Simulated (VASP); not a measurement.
# YSn3 (Fm-3m) in VASP: a series of runs, part 2 of 2

VASP 6.6.1. The steps go on from the part before.

## (3) Relaxation of cell and atoms, PBEsol

This run uses another cell than the first one, of 27.89 Å³/atom.

Contents of INCAR:

```
SYSTEM = YSn3
PREC = Accurate ; ENCUT = 600
EDIFF = 1E-6 ; ISMEAR = 0
SIGMA = 0.05 ; LREAL = .FALSE.
LASPH = .TRUE. ; NELM = 60
ALGO = Normal ; ISIF = 3
LWAVE = .FALSE. ; LCHARG = .FALSE.
GGA = PS ; IBRION = 2
NSW = 80 ; EDIFFG = -0.03
```

Contents of KPOINTS:

```
regular mesh
0
G
  6 6 6
  0 0 0
```

Contents of POSCAR:

```
YSn3
1.0
    5.4034100000      0.0000000000      0.0000000000
    2.7017050000      4.6794903271      0.0000000000
    2.7017050000      1.5598301090      4.4118657904
Y Sn
1 3
Direct
    0.0000000000      0.0000000000      0.0000000000
    0.5000000000      0.5000000000      0.5000000000
    0.2500000000      0.2500000000      0.2500000000
    0.7500000000      0.7500000000      0.7500000000
```

Potentials or basis: VASP PAW PBE potentials, release 64 (Y_sv, Sn_d).

Launch:

```console
> cat potpaw_PBE.64/Y_sv/POTCAR potpaw_PBE.64/Sn_d/POTCAR > POTCAR
> mpirun -np 1 vasp_std > vasp.out
```

OUTCAR:

```text
SYSTEM = YSn3
   PREC = Accurate
   ENCUT = 600
   EDIFF = 1E-6
   ISMEAR = 0
   LREAL = .FALSE.
   LASPH = .TRUE.
   NELM = 60
   ISIF = 3
   GGA = PS
   IBRION = 2
   NSW = 80
   EDIFFG = -0.03

 ion  position               nearest neighbor table
   1  0.000  0.000  0.000-   4 3.31   3 3.31   4 3.31   3 3.31   3 3.31   4 3.31   4 3.31   3 3.31
                             2 3.82   2 3.82   2 3.82   2 3.82   2 3.82   2 3.82
   2  0.500  0.500  0.500-   3 3.31   4 3.31   4 3.31   3 3.31   4 3.31   3 3.31   3 3.31   4 3.31
                             1 3.82   1 3.82   1 3.82   1 3.82   1 3.82   1 3.82
   3  0.250  0.250  0.250-   1 3.31   2 3.31   2 3.31   1 3.31   2 3.31   1 3.31   1 3.31   2 3.31

   4  0.750  0.750  0.750-   2 3.31   1 3.31   2 3.31   1 3.31   1 3.31   2 3.31   2 3.31   1 3.31

  LATTYP: Found a face centered cubic cell.
 ALAT       =     7.6415757051

  Lattice vectors:

 A1 = (   5.4034100000,   0.0000000000,   0.0000000000)
 A2 = (   2.7017050000,   4.6794903271,   0.0000000000)
 A3 = (   2.7017050000,   1.5598301090,   4.4118657904)

Analysis of symmetry for initial positions (statically):
=====================================================================
 Subroutine PRICEL returns:
 Original cell was already a primitive cell.

 Routine SETGRP: Setting up the symmetry group for a
 face centered cubic supercell.

 Subroutine GETGRP returns: Found 48 space group operations
 (whereof 48 operations were pure point group operations)
 out of a pool of 48 trial point group operations.

The static configuration has the point symmetry O_h .

Analysis of symmetry for dynamics (positions and initial velocities):
=====================================================================
 Subroutine PRICEL returns:
 Original cell was already a primitive cell.

 Routine SETGRP: Setting up the symmetry group for a
 face centered cubic supercell.

 Subroutine GETGRP returns: Found 48 space group operations
 (whereof 48 operations were pure point group operations)
 out of a pool of 48 trial point group operations.

The dynamic configuration has the point symmetry O_h .

 Subroutine INISYM returns: Found 48 space group operations
 (whereof 48 operations are pure point group operations),
 and found     1 'primitive' translations

----------------------------------------------------------------------------------------

                                     Primitive cell

  volume of cell :     111.5549

  direct lattice vectors                    reciprocal lattice vectors
     5.403410000  0.000000000  0.000000000     0.185068318 -0.106849243 -0.075553824
     2.701705000  4.679490327  0.000000000     0.000000000  0.213698486 -0.075553824
     2.701705000  1.559830109  4.411865790     0.000000000  0.000000000  0.226661473

  length of vectors
     5.403410000  5.403410000  5.403410000     0.226661473  0.226661473  0.226661473

  position of ions in fractional coordinates (direct lattice)
     0.000000000  0.000000000  0.000000000
     0.500000000  0.500000000  0.500000000
     0.250000000  0.250000000  0.250000000
     0.750000000  0.750000000  0.750000000

  ion indices of the primitive-cell ions
   primitive index   ion index
                 1           1
                 2           2
                 3           3
                 4           4

----------------------------------------------------------------------------------------

 KPOINTS: regular mesh

Automatic generation of k-mesh.
 Grid dimensions read from file:
 generate k-points for:    6    6    6

 Generating k-lattice:

  Cartesian coordinates                     Fractional coordinates (reciprocal lattice)
     0.030844720 -0.017808207 -0.012592304     0.166666667 -0.000000000 -0.000000000
     0.000000000  0.035616414 -0.012592304     0.000000000  0.166666667  0.000000000
     0.000000000  0.000000000  0.037776912     0.000000000  0.000000000  0.166666667

  Length of vectors
     0.037776912  0.037776912  0.037776912

  Shift w.r.t. Gamma in fractional coordinates (k-lattice)
     0.000000000  0.000000000  0.000000000

 Subroutine IBZKPT returns following result:
 ===========================================

 Found     16 irreducible k-points:

 Following reciprocal coordinates:
            Coordinates               Weight
  0.000000  0.000000  0.000000      1.000000
  0.166667  0.000000  0.000000      8.000000
  0.333333 -0.000000  0.000000      8.000000
  0.500000  0.000000  0.000000      4.000000
  0.166667  0.166667  0.000000      6.000000
  0.333333  0.166667  0.000000     24.000000
[... 8 lines left out ...]
 -0.333333  0.333333  0.166667     24.000000
 -0.333333  0.500000  0.166667     12.000000
   k-points           NKPTS =     16   k-points in BZ     NKDIM =     16   number of bands    NBANDS=     31
   number of dos      NEDOS =    301   number of ions     NIONS =      4
   total plane-waves  NPLWV = 110592
   dimension x,y,z NGX =    48 NGY =   48 NGZ =   48
   dimension x,y,z NGXF=    96 NGYF=   96 NGZF=   96
   ions per type =               1   3
   NGX,Y,Z   is equivalent  to a cutoff of  14.77, 14.77, 14.77 a.u.
   NGXF,Y,Z  is equivalent  to a cutoff of  29.54, 29.54, 29.54 a.u.
 SYSTEM =  YSn3
   PREC   = accura    normal or accurate (medium, high low for compatibility)
   ISTART =      0    job   : 0-new  1-cont  2-samecut
   ICHARG =      2    charge: 1-file 2-atom 10-const
   ISPIN  =      1    spin polarized calculation?
   LNONCOLLINEAR =      F non collinear calculations
   LSORBIT =      F    spin-orbit coupling
   LASPH  =      T    aspherical Exc in radial PAW
   ENCUT  =  600.0 eV  44.10 Ry    6.64 a.u.  10.79 10.79 10.79*2*pi/ulx,y,z
   NELM   =     60;   NELMIN=  2; NELMDL= -5     # of ELM steps
   EDIFF  = 0.1E-05   stopping-criterion for ELM
   LREAL  =      F    real-space projection
   EDIFFG = -.3E-01   stopping-criterion for IOM
   NSW    =     80    number of steps for IOM
   IBRION =      2    ionic relax: 0-MD 1-quasi-New 2-CG
   NFREE  =      1    steps in history (QN), initial steepest desc. (CG)
   ISIF   =      3    stress and relaxation
   ISYM   =      2    0-nonsym 1-usesym 2-fastsym
   POTIM  = 0.5000    time-step for ionic-motion
   TEBEG  =    0.0;   TEEND  =   0.0 temperature during run
   PSTRESS=    0.0 pullay stress
   NELECT =      53.0000    total number of electrons
   NUPDOWN=      -1.0000    fix difference up-down
   EMIN   =  10.00;   EMAX   =-10.00  energy-range for DOS
   EFERMI =   0.00;   METHOD = LEGACY
   ISMEAR =     0;   SIGMA  =   0.05  broadening in eV -4-tet -1-fermi 0-gaus
   EFERMI_NEDOS =   21; number of points for ismear=-14 and -15
   IALGO  =     38    algorithm
   IMIX   =      4    mixing-type and parameters
     AMIX     =   0.40;   BMIX     =  1.00
     AMIX_MAG =   1.60;   BMIX_MAG =  1.00
  volume/ion in A,a.u.               =      27.89       188.20
  Fermi-wavevector in a.u.,A,eV,Ry     =   1.277430  2.413993 22.202369  1.631828
  Thomas-Fermi vector in A             =   2.410030
   LORBIT       =      0    0 simple, 1 ext, 2 COOP (PROOUT), +10 PAW based schemes
   GGA     = PS    functional components
   LHFCALC =     F    Hartree Fock is set to
   AEXX    =    0.0000 exact exchange contribution
   IVDW    =     0    specifies the selected vdW correction
   LEPSILON=     F    determine dielectric tensor
   LRPA    =     F    only Hartree local field effects (RPA)
 conjugate gradient relaxation of ions
 non-spin polarized calculation
 Gauss-broadening in eV      SIGMA  =   0.05
  energy-cutoff  :      600.00
  volume of cell :      111.55
 maximum number of plane-waves:      3750
 NGX is ok and might be reduce to    48
   NGX = 21   NGY = 21   NGZ = 21

--------------------------------------- Ionic step        1  -------------------------------------------

 number of electron      52.9999994 magnetization

 Free energy of the ion-electron system (eV)
  ---------------------------------------------------
  ext. energy  EPLUGINS =         0.00000000
  ---------------------------------------------------
  free energy    TOTEN  =       -20.43970942 eV

  energy without entropy =      -20.43495696  energy(sigma->0) =      -20.43733319

------------------------ aborting loop because EDIFF is reached ----------------------------------------

  FORCE on cell =-STRESS in cart. coord.  units (eV):
  Direction    XX          YY          ZZ          XY          YZ          ZX
  --------------------------------------------------------------------------------------
  -------------------------------------------------------------------------------------
  Total       -1.4535132     -1.4535132     -1.4535132     -0.0000000      0.0000000      0.0000000
  in kB      -20.8756884    -20.8756884    -20.8756884     -0.0000000      0.0000000      0.0000000
  external PRESSURE =     -20.8756884 kB  Pullay stress =       0.0000000 kB
[... 61 lines left out ...]
  energy  without entropy=      -20.4597657442  energy(sigma->0) =      -20.46304190

--------------------------------------- Ionic step        3  -------------------------------------------

 number of electron      53.0000001 magnetization

 Free energy of the ion-electron system (eV)
  ---------------------------------------------------
  ext. energy  EPLUGINS =         0.00000000
  ---------------------------------------------------
  free energy    TOTEN  =       -20.46968668 eV

  energy without entropy =      -20.46392757  energy(sigma->0) =      -20.46680712

 E-fermi :   7.2555     XC(G=0): -10.5142

 val. band max:        7.2065032210   @ k =  -0.3333   0.1667   0.0000
 cond. band min:       7.2585968289   @ k =   0.5000   0.3333   0.0000
 fundamental gap:      0.0520936078
 Fermi energy:         7.2554899204

 k-point     1 :       0.0000    0.0000    0.0000
  band No.  band energies     occupation
      1     -35.9844      2.00000
      2     -16.0152      2.00000
      3     -16.0152      2.00000
      4     -16.0152      2.00000
      5     -14.0940      2.00000
      6     -14.0940      2.00000
[... 564 lines left out ...]
  FREE ENERGIE OF THE ION-ELECTRON SYSTEM (eV)
  ---------------------------------------------------
  free  energy   TOTEN  =       -20.4696866766 eV

  energy  without entropy=      -20.4639275653  energy(sigma->0) =      -20.46680712

 reached required accuracy - stopping structural energy minimisation
```

OSZICAR:

```text
N       E                     dE             d eps       ncg     rms          rms(c)
DAV:   1     0.541810677669E+03    0.54181E+03   -0.29172E+04   999   0.271E+03
DAV:   2     0.485107522066E+02   -0.49330E+03   -0.48762E+03   992   0.641E+02
DAV:   3    -0.178306294689E+02   -0.66341E+02   -0.65585E+02  1207   0.201E+02
[... 29 lines left out ...]
DAV:   5    -0.204697002201E+02   -0.58937E-06   -0.82341E-04  1413   0.106E-01    0.109E-01
DAV:   6    -0.204696966035E+02    0.36166E-05   -0.94592E-05  1346   0.799E-02    0.635E-02
DAV:   7    -0.204696919352E+02    0.46684E-05   -0.53018E-05  1161   0.559E-02    0.208E-02
DAV:   8    -0.204696868932E+02    0.50420E-05   -0.24853E-05  1450   0.351E-02    0.670E-03
DAV:   9    -0.204696866766E+02    0.21664E-06   -0.68957E-07   678   0.862E-03
   3 F= -.20469687E+02 E0= -.20466807E+02  d E =-.299773E-01
```

Run time: 2.2 min. Hardware: 1 thread of Intel Xeon Platinum 8559C (Emerald Rapids), shared host; peak memory 0.38 GiB.

What came out:

```yaml
Free_energy: -20.4697 eV
Relaxed_volume: 26.79 Å³/atom
Relaxed_cell: a = 5.332 Å, b = 5.332 Å, c = 5.332 Å, α = 60.00°, β = 60.00°, γ = 60.00°
Space_group_after_relaxing_to_0.1_Å: Fm-3m (No. 225)
Energy_gained_by_relaxing: 7.5 meV/atom
Ionic_steps: 3
Pressure_after_relaxing: 0.0 GPa
Band_gap_on_the_k_mesh: zero (an odd number of electrons rules out a gap without spin polarisation)
```

The path:
```tsv
step	energy change (eV)	largest force (eV/Å)	pressure (GPa)	volume (Å³)
1	0.0000	0.0000	-2.09	111.55
2	-0.0266	0.0000	0.79	105.79
3	-0.0300	0.0000	0.02	107.17
```

Final structure:
```
Y Sn
1.0
     5.33159    0.00000    0.00000
     2.66579    4.61729    0.00000
     2.66579    1.53910    4.35322
Y Sn
1 3
Cartesian
  0.0000 0.0000 0.0000
  5.3316 3.0782 2.1766
  2.6658 1.5391 1.0883
  7.9974 4.6173 3.2649
```

Levels at points of the mesh, in eV from the Fermi level:
```tsv
k point	band 24	band 25	band 26	band 27	band 28	band 29	band 30	band 31
(0.00, 0.00, 0.00)	-2.60	-2.60	-1.08	-1.08	-1.08	0.64	0.64	2.07
(0.50, 0.00, 0.00)	-3.07	-1.70	-0.80	-0.80	0.56	0.56	2.21	3.09
(0.50, 0.50, 0.00)	-3.71	-2.14	0.38	0.38	1.30	1.98	2.54	3.32
```

Caveat: the PAW data sets were made with another functional, which shifts forces and pressure a little; spin-orbit coupling is left out, which moves the levels of the heavy elements.

The gap in the log of VASP goes by the Fermi energy; the results here count the filled bands.